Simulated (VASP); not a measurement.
# LaAs (Fm-3m) in VASP: notebook

Runs on LaAs. Level: PBEsol. Tasks: single point.

Program: VASP 6.6.1. These are calculated values, not measurements. Logs are shortened: lines on timing, memory, paths and dates and some standing lists are left out, and cuts for length are marked.

**1. The cell of the first run**

It takes space group Fm-3m (No. 225, cubic). The conventional cell has a = 5.942 Å, b = 5.942 Å, c = 5.942 Å, α = 90.00°, β = 90.00°, γ = 90.00°. La (site symmetry m-3m) has 6 As at 2.97 Å within 3.9 Å. As (site symmetry m-3m) has 6 La at 2.97 Å within 3.9 Å.

**2. Single point, PBEsol**

INCAR

```
  PREC = Accurate
  ENCUT = 520
  EDIFF = 1E-7
  ISMEAR = -1
  SIGMA = 0.1
  LREAL = False
  LASPH = True
  NELM = 100
  ALGO = Normal
  ISIF = 2
  LWAVE = False
  LCHARG = False
  GGA = PS
  NBANDS = 15
```

KPOINTS

```
Automatic mesh
0
Gamma
  14 14 14
```

POSCAR

```
LaAs
1.0
    0.0000000000      2.9711407989      2.9711407989
    2.9711407989      0.0000000000      2.9711407989
    2.9711407989      2.9711407989      0.0000000000
La As
1 1
Direct
    0.5000000000      0.5000000000      0.5000000000
    0.0000000000      0.0000000000      0.0000000000
```

Potentials or basis: VASP PAW PBE potentials, release 64 (La, As).

Command:

```console
cat potpaw_PBE.64/La/POTCAR potpaw_PBE.64/As/POTCAR > POTCAR
mpirun -np 1 vasp_std > vasp.out
```

OUTCAR:

```text
PREC = Accurate
   ENCUT = 520
   EDIFF = 1E-7
   ISMEAR = -1
   LREAL = False
   LASPH = True
   NELM = 100
   ISIF = 2
   GGA = PS

 ion  position               nearest neighbor table
   1  0.500  0.500  0.500-   2 2.97   2 2.97   2 2.97   2 2.97   2 2.97   2 2.97
   2  0.000  0.000  0.000-   1 2.97   1 2.97   1 2.97   1 2.97   1 2.97   1 2.97

  LATTYP: Found a face centered cubic cell.
 ALAT       =     5.9422815978

  Lattice vectors:

 A1 = (   0.0000000000,   2.9711407989,   2.9711407989)
 A2 = (   2.9711407989,   0.0000000000,   2.9711407989)
 A3 = (   2.9711407989,   2.9711407989,   0.0000000000)

Analysis of symmetry for initial positions (statically):
=====================================================================
 Subroutine PRICEL returns:
 Original cell was already a primitive cell.

 Routine SETGRP: Setting up the symmetry group for a
 face centered cubic supercell.

 Subroutine GETGRP returns: Found 48 space group operations
 (whereof 48 operations were pure point group operations)
 out of a pool of 48 trial point group operations.

The static configuration has the point symmetry O_h .

Analysis of symmetry for dynamics (positions and initial velocities):
=====================================================================
 Subroutine PRICEL returns:
 Original cell was already a primitive cell.

 Routine SETGRP: Setting up the symmetry group for a
 face centered cubic supercell.

 Subroutine GETGRP returns: Found 48 space group operations
 (whereof 48 operations were pure point group operations)
 out of a pool of 48 trial point group operations.

The dynamic configuration has the point symmetry O_h .

 Subroutine INISYM returns: Found 48 space group operations
 (whereof 48 operations are pure point group operations),
 and found     1 'primitive' translations

----------------------------------------------------------------------------------------

                                     Primitive cell

  volume of cell :      52.4565

  direct lattice vectors                    reciprocal lattice vectors
     0.000000000  2.971140799  2.971140799    -0.168285529  0.168285529  0.168285529
     2.971140799  0.000000000  2.971140799     0.168285529 -0.168285529  0.168285529
     2.971140799  2.971140799  0.000000000     0.168285529  0.168285529 -0.168285529

  length of vectors
     4.201827614  4.201827614  4.201827614     0.291479086  0.291479086  0.291479086

  position of ions in fractional coordinates (direct lattice)
     0.500000000  0.500000000  0.500000000
     0.000000000  0.000000000  0.000000000

  ion indices of the primitive-cell ions
   primitive index   ion index
                 1           1
                 2           2

----------------------------------------------------------------------------------------

 KPOINTS: Automatic mesh

Automatic generation of k-mesh.
 Grid dimensions read from file:
 generate k-points for:   14   14   14

 Generating k-lattice:

  Cartesian coordinates                     Fractional coordinates (reciprocal lattice)
    -0.012020395  0.012020395  0.012020395     0.071428571  0.000000000  0.000000000
     0.012020395 -0.012020395  0.012020395     0.000000000  0.071428571  0.000000000
     0.012020395  0.012020395 -0.012020395     0.000000000  0.000000000  0.071428571

  Length of vectors
     0.020819935  0.020819935  0.020819935

  Shift w.r.t. Gamma in fractional coordinates (k-lattice)
     0.000000000  0.000000000  0.000000000

 Subroutine IBZKPT returns following result:
 ===========================================

 Found    104 irreducible k-points:

 Following reciprocal coordinates:
            Coordinates               Weight
  0.000000  0.000000  0.000000      1.000000
  0.071429  0.000000  0.000000      8.000000
  0.142857  0.000000  0.000000      8.000000
  0.214286  0.000000  0.000000      8.000000
  0.285714  0.000000  0.000000      8.000000
  0.357143  0.000000  0.000000      8.000000
[... 16 lines left out ...]
  0.214286  0.142857  0.000000     24.000000
  0.285714  0.142857  0.000000     24.000000
 [... further k-points ...]
   k-points           NKPTS =    104   k-points in BZ     NKDIM =    104   number of bands    NBANDS=     15
   number of dos      NEDOS =    301   number of ions     NIONS =      2
   total plane-waves  NPLWV =  32768
   dimension x,y,z NGX =    32 NGY =   32 NGZ =   32
   dimension x,y,z NGXF=    64 NGYF=   64 NGZF=   64
   ions per type =               1   1
   NGX,Y,Z   is equivalent  to a cutoff of  12.66, 12.66, 12.66 a.u.
   NGXF,Y,Z  is equivalent  to a cutoff of  25.32, 25.32, 25.32 a.u.
 SYSTEM =  unknown system
   PREC   = accura    normal or accurate (medium, high low for compatibility)
   ISTART =      0    job   : 0-new  1-cont  2-samecut
   ICHARG =      2    charge: 1-file 2-atom 10-const
   ISPIN  =      1    spin polarized calculation?
   LNONCOLLINEAR =      F non collinear calculations
   LSORBIT =      F    spin-orbit coupling
   LASPH  =      T    aspherical Exc in radial PAW
   ENCUT  =  520.0 eV  38.22 Ry    6.18 a.u.   7.81  7.81  7.81*2*pi/ulx,y,z
   NELM   =    100;   NELMIN=  2; NELMDL= -5     # of ELM steps
   EDIFF  = 0.1E-06   stopping-criterion for ELM
   LREAL  =      F    real-space projection
   EDIFFG = 0.1E-05   stopping-criterion for IOM
   NSW    =      0    number of steps for IOM
   IBRION =     -1    ionic relax: 0-MD 1-quasi-New 2-CG
   NFREE  =      0    steps in history (QN), initial steepest desc. (CG)
   ISIF   =      2    stress and relaxation
   ISYM   =      2    0-nonsym 1-usesym 2-fastsym
   POTIM  = 0.5000    time-step for ionic-motion
   TEBEG  =    0.0;   TEEND  =   0.0 temperature during run
   PSTRESS=    0.0 pullay stress
   NELECT =      16.0000    total number of electrons
   NUPDOWN=      -1.0000    fix difference up-down
   EMIN   =  10.00;   EMAX   =-10.00  energy-range for DOS
   EFERMI =   0.00;   METHOD = LEGACY
   ISMEAR =    -1;   SIGMA  =   0.10  broadening in eV -4-tet -1-fermi 0-gaus
   EFERMI_NEDOS =   21; number of points for ismear=-14 and -15
   IALGO  =     38    algorithm
   IMIX   =      4    mixing-type and parameters
     AMIX     =   0.40;   BMIX     =  1.00
     AMIX_MAG =   1.60;   BMIX_MAG =  1.00
  volume/ion in A,a.u.               =      26.23       177.00
  Fermi-wavevector in a.u.,A,eV,Ry     =   1.102000  2.082478 16.522969  1.214404
  Thomas-Fermi vector in A             =   2.238436
   LORBIT       =      0    0 simple, 1 ext, 2 COOP (PROOUT), +10 PAW based schemes
   GGA     = PS    functional components
   LHFCALC =     F    Hartree Fock is set to
   AEXX    =    0.0000 exact exchange contribution
   IVDW    =     0    specifies the selected vdW correction
   LEPSILON=     F    determine dielectric tensor
   LRPA    =     F    only Hartree local field effects (RPA)
 non-spin polarized calculation
  energy-cutoff  :      520.00
  volume of cell :       52.46
 maximum number of plane-waves:      1428
   NGX = 15   NGY = 15   NGZ = 15

 number of electron      16.0000001 magnetization

 Free energy of the ion-electron system (eV)
  ---------------------------------------------------
  ext. energy  EPLUGINS =         0.00000000
  ---------------------------------------------------
  free energy    TOTEN  =       -13.44412837 eV

  energy without entropy =      -13.43366602  energy(sigma->0) =      -13.43889719

 E-fermi :   6.8459     XC(G=0): -10.2265

 val. band max:        6.8376954043   @ k =   0.0714   0.0714   0.0000
 cond. band min:       6.9282733953   @ k =   0.2857   0.2857   0.0000
 fundamental gap:      0.0905779910
 Fermi energy:         6.8458990483

 k-point     1 :       0.0000    0.0000    0.0000
  band No.  band energies     occupation
      1     -24.8456      2.00000
      2      -8.4056      2.00000
      3      -8.4056      2.00000
      4      -8.4056      2.00000
      5      -3.3059      2.00000
      6       6.9538      0.50755
      7       6.9538      0.50755
      8       6.9538      0.50755
      9       8.4063      0.00000
     10       8.4063      0.00000
     11       8.4063      0.00000
     12       9.4727      0.00000
     13       9.4727      0.00000
     14       9.5487      0.00000
     15      10.2688      0.00000

 k-point     2 :       0.0714    0.0000    0.0000
  band No.  band energies     occupation
      1     -24.8424      2.00000
      2      -8.4616      2.00000
      3      -8.4079      2.00000
      4      -8.4079      2.00000
      5      -3.2177      2.00000
      6       6.6310      1.79120
      7       6.7478      1.45476
      8       6.7478      1.45476
      9       8.4326      0.00000
     10       8.4935      0.00000
     11       8.4935      0.00000
     12       9.6141      0.00000
     13       9.6141      0.00000
     14       9.6456      0.00000
     15      10.2701      0.00000

 k-point     3 :       0.1429    0.0000    0.0000
  band No.  band energies     occupation
      1     -24.8335      2.00000
      2      -8.6108      2.00000
      3      -8.4145      2.00000
      4      -8.4145      2.00000
      5      -2.9750      2.00000
      6       5.9348      1.99978
      7       6.3058      1.99102
      8       6.3058      1.99102
      9       8.4656      0.00000
     10       8.7121      0.00000
     11       8.7121      0.00000
     12       9.8393      0.00000
     13       9.8477      0.00000
     14       9.8477      0.00000
     15      10.2720      0.00000
[... 343 lines left out ...]
 k-point    23 :       0.2143    0.1429    0.0000
  band No.  band energies     occupation
      1     -24.8197      2.00000
      2      -8.7185      2.00000
      3      -8.4735      2.00000
      4      -8.4636      2.00000
      5      -2.7287      2.00000
      6       4.9065      2.00000
      7       6.3579      1.98492
      8       6.4520      1.96181
      9       7.7268      0.00030
     10       9.3499      0.00000
     11       9.3841      0.00000
     12       9.7319      0.00000
     13       9.9459      0.00000
     14       9.9688      0.00000
     15      10.3121      0.00000

 k-point    24 :       0.2857    0.1429    0.0000
  band No.  band energies     occupation
      1     -24.8070      2.00000
      2      -8.8820      2.00000
      3      -8.4904      2.00000
      4      -8.4734      2.00000
      5      -2.4777      2.00000
      6       4.5426      2.00000
      7       5.8672      1.99989
      8       6.0986      1.99886
      9       7.8960      0.00005
     10       9.5023      0.00000
     11       9.5955      0.00000
     12       9.8999      0.00000
     13      10.0179      0.00000
     14      10.0723      0.00000
     15      10.2963      0.00000

 [... further k-points ...]
[... 5 lines left out ...]
  --------------------------------------------------------------------------------------
  -------------------------------------------------------------------------------------
  Total        2.3079783      2.3079783      2.3079783      0.0000000      0.0000000     -0.0000000
  in kB       70.4924500     70.4924500     70.4924500      0.0000000      0.0000000     -0.0000000
  external PRESSURE =      70.4924500 kB  Pullay stress =       0.0000000 kB

 VOLUME and BASIS-vectors are now :
 -----------------------------------------------------------------------------
  energy-cutoff  :      520.00
  volume of cell :       52.46
      direct lattice vectors                 reciprocal lattice vectors
     0.000000000  2.971140799  2.971140799    -0.168285529  0.168285529  0.168285529
     2.971140799  0.000000000  2.971140799     0.168285529 -0.168285529  0.168285529
     2.971140799  2.971140799  0.000000000     0.168285529  0.168285529 -0.168285529

 POSITION                                       TOTAL-FORCE (eV/Angst)
 -----------------------------------------------------------------------------------
      2.97114      2.97114      2.97114         0.000000      0.000000      0.000000
      0.00000      0.00000      0.00000        -0.000000     -0.000000     -0.000000
 -----------------------------------------------------------------------------------
    total drift:                                0.000000     -0.000000      0.000000

  FREE ENERGIE OF THE ION-ELECTRON SYSTEM (eV)
  ---------------------------------------------------
  free  energy   TOTEN  =       -13.4441283657 eV

  energy  without entropy=      -13.4336660192  energy(sigma->0) =      -13.43889719
```

Wall time 34 s (1 thread of Intel Xeon 6975P-C (Granite Rapids), shared host); peak memory 0.26 GiB.

Results:

```
Free energy            : -13.4441 eV
Pressure               : 7.0 GPa
Band gap on the k mesh : zero (bands 8 and 9 overlap by 0.33 eV)
```

Caveat: the cell stands under pressure; the PAW data sets were made with another functional, which shifts forces and pressure a little; spin-orbit coupling is left out, which moves the levels of the heavy elements.

**3. Single point, PBEsol**

This run uses another cell than the first one, of 27.08 Å³/atom.

INCAR

```
SYSTEM = LaAs
PREC = Accurate
ENCUT = 520
EDIFF = 1E-6
ISMEAR = -1
SIGMA = 0.1
LREAL = .FALSE.
LASPH = .TRUE.
NELM = 80
ALGO = Normal
ISIF = 2
LWAVE = .FALSE.
LCHARG = .FALSE.
GGA = PS
NBANDS = 15
```

KPOINTS

```
regular mesh
0
G
  14 14 14
  0 0 0
```

POSCAR

```
LaAs
1.0
    0.0000000000      3.0030930373      3.0030930373
    3.0030930373      0.0000000000      3.0030930373
    3.0030930373      3.0030930373      0.0000000000
La As
1 1
Direct
    0.5000000000      0.5000000000      0.5000000000
    0.0000000000      0.0000000000      0.0000000000
```

Potentials or basis: VASP PAW PBE potentials, release 64 (La, As).

Command:

```console
cat potpaw_PBE.64/La/POTCAR potpaw_PBE.64/As/POTCAR > POTCAR
mpirun -np 1 vasp_std > vasp.out
```

It took 40 s on 1 thread of Intel Xeon 6975P-C (Granite Rapids), shared host; peak memory 0.26 GiB.

It converged, with:

```
Free energy            : -13.5032 eV
Pressure               : 4.1 GPa
Band gap on the k mesh : zero (bands 8 and 9 overlap by 0.28 eV)
```

Levels at points of the mesh, in eV from the Fermi level:
| k point | band 6 | band 7 | band 8 | band 9 | band 10 | band 11 |
| --- | --- | --- | --- | --- | --- | --- |
| (0.00, 0.00, 0.00) | 0.10 | 0.10 | 0.10 | 1.56 | 1.56 | 1.56 |
| (0.50, 0.00, 0.00) | -3.43 | -1.91 | -1.91 | 2.44 | 2.81 | 2.81 |
| (0.50, 0.50, 0.00) | -1.05 | -0.40 | -0.15 | -0.15 | 2.95 | 2.99 |

Caveat: the cell stands under pressure; the PAW data sets were made with another functional, which shifts forces and pressure a little; spin-orbit coupling is left out, which moves the levels of the heavy elements.

**4. Single point, PBEsol**

This run uses another cell than the first one, of 27.75 Å³/atom.

INCAR: that of step 3 with these lines changed.

```diff
@@ -3,3 +3,3 @@
 ENCUT = 520
-EDIFF = 1E-6
+EDIFF = 1E-7
 ISMEAR = -1
```

KPOINTS

```
Automatic mesh
0
G
  14 14 14
  0 0 0
```

POSCAR

```
LaAs
1.0
    0.0000000000      3.0276436304      3.0276436304
    3.0276436304      0.0000000000      3.0276436304
    3.0276436304      3.0276436304      0.0000000000
La As
1 1
Direct
    0.5000000000      0.5000000000      0.5000000000
    0.0000000000      0.0000000000      0.0000000000
```

Command:

```console
cat potpaw_PBE.64/La/POTCAR potpaw_PBE.64/As/POTCAR > POTCAR
mpirun -np 1 vasp_std > vasp.out
```

It took 38 s on 1 thread of Intel Xeon 6975P-C (Granite Rapids), shared host; peak memory 0.26 GiB.

It converged, with:

```yaml
Free_energy: -13.5286 eV
Pressure: 2.0 GPa
Band_gap_on_the_k_mesh: zero (bands 8 and 9 overlap by 0.30 eV)
```

Levels at points of the mesh, in eV from the Fermi level:
```
           k point  band 4  band 5  band 6  band 7  band 8  band 9  band 10  band 11  band 12  band 13
(0.00, 0.00, 0.00)  -15.46  -10.03    0.08    0.08    0.08    1.56     1.56     1.56     2.54     2.54
(0.50, 0.00, 0.00)  -15.50   -8.52   -3.37   -1.86   -1.86    2.38     2.72     2.72     3.02     3.02
(0.50, 0.50, 0.00)  -15.65   -9.67   -1.11   -0.35   -0.18   -0.18     2.85     2.88     2.96     2.96
```

Caveat: the PAW data sets were made with another functional, which shifts forces and pressure a little; spin-orbit coupling is left out, which moves the levels of the heavy elements.

**5. The runs side by side**

| cell | gap on the mesh (eV) | pressure (GPa) |
| --- | --- | --- |
| a = 4.202 Å, angles 60.0°, 2 atoms | none | 7.0 |
| a = 4.247 Å, angles 60.0°, 2 atoms | none | 4.1 |
| a = 4.282 Å, angles 60.0°, 2 atoms | none | 2.0 |

Alike in all rows: task single point; level PBEsol; potentials or basis VASP PAW PBE potentials, release 64 (La, As); no spin polarisation; k mesh 14 × 14 × 14; cutoff (eV) 520; smearing fermi-dirac 0.1 eV.

Caveats: the PAW data sets were made with another functional, which shifts forces and pressure a little; spin-orbit coupling is left out, which moves the levels of the heavy elements; the cell stands under pressure (at least some runs).

Total energies depend on the potentials used, so only differences within one code and one set of settings carry meaning.
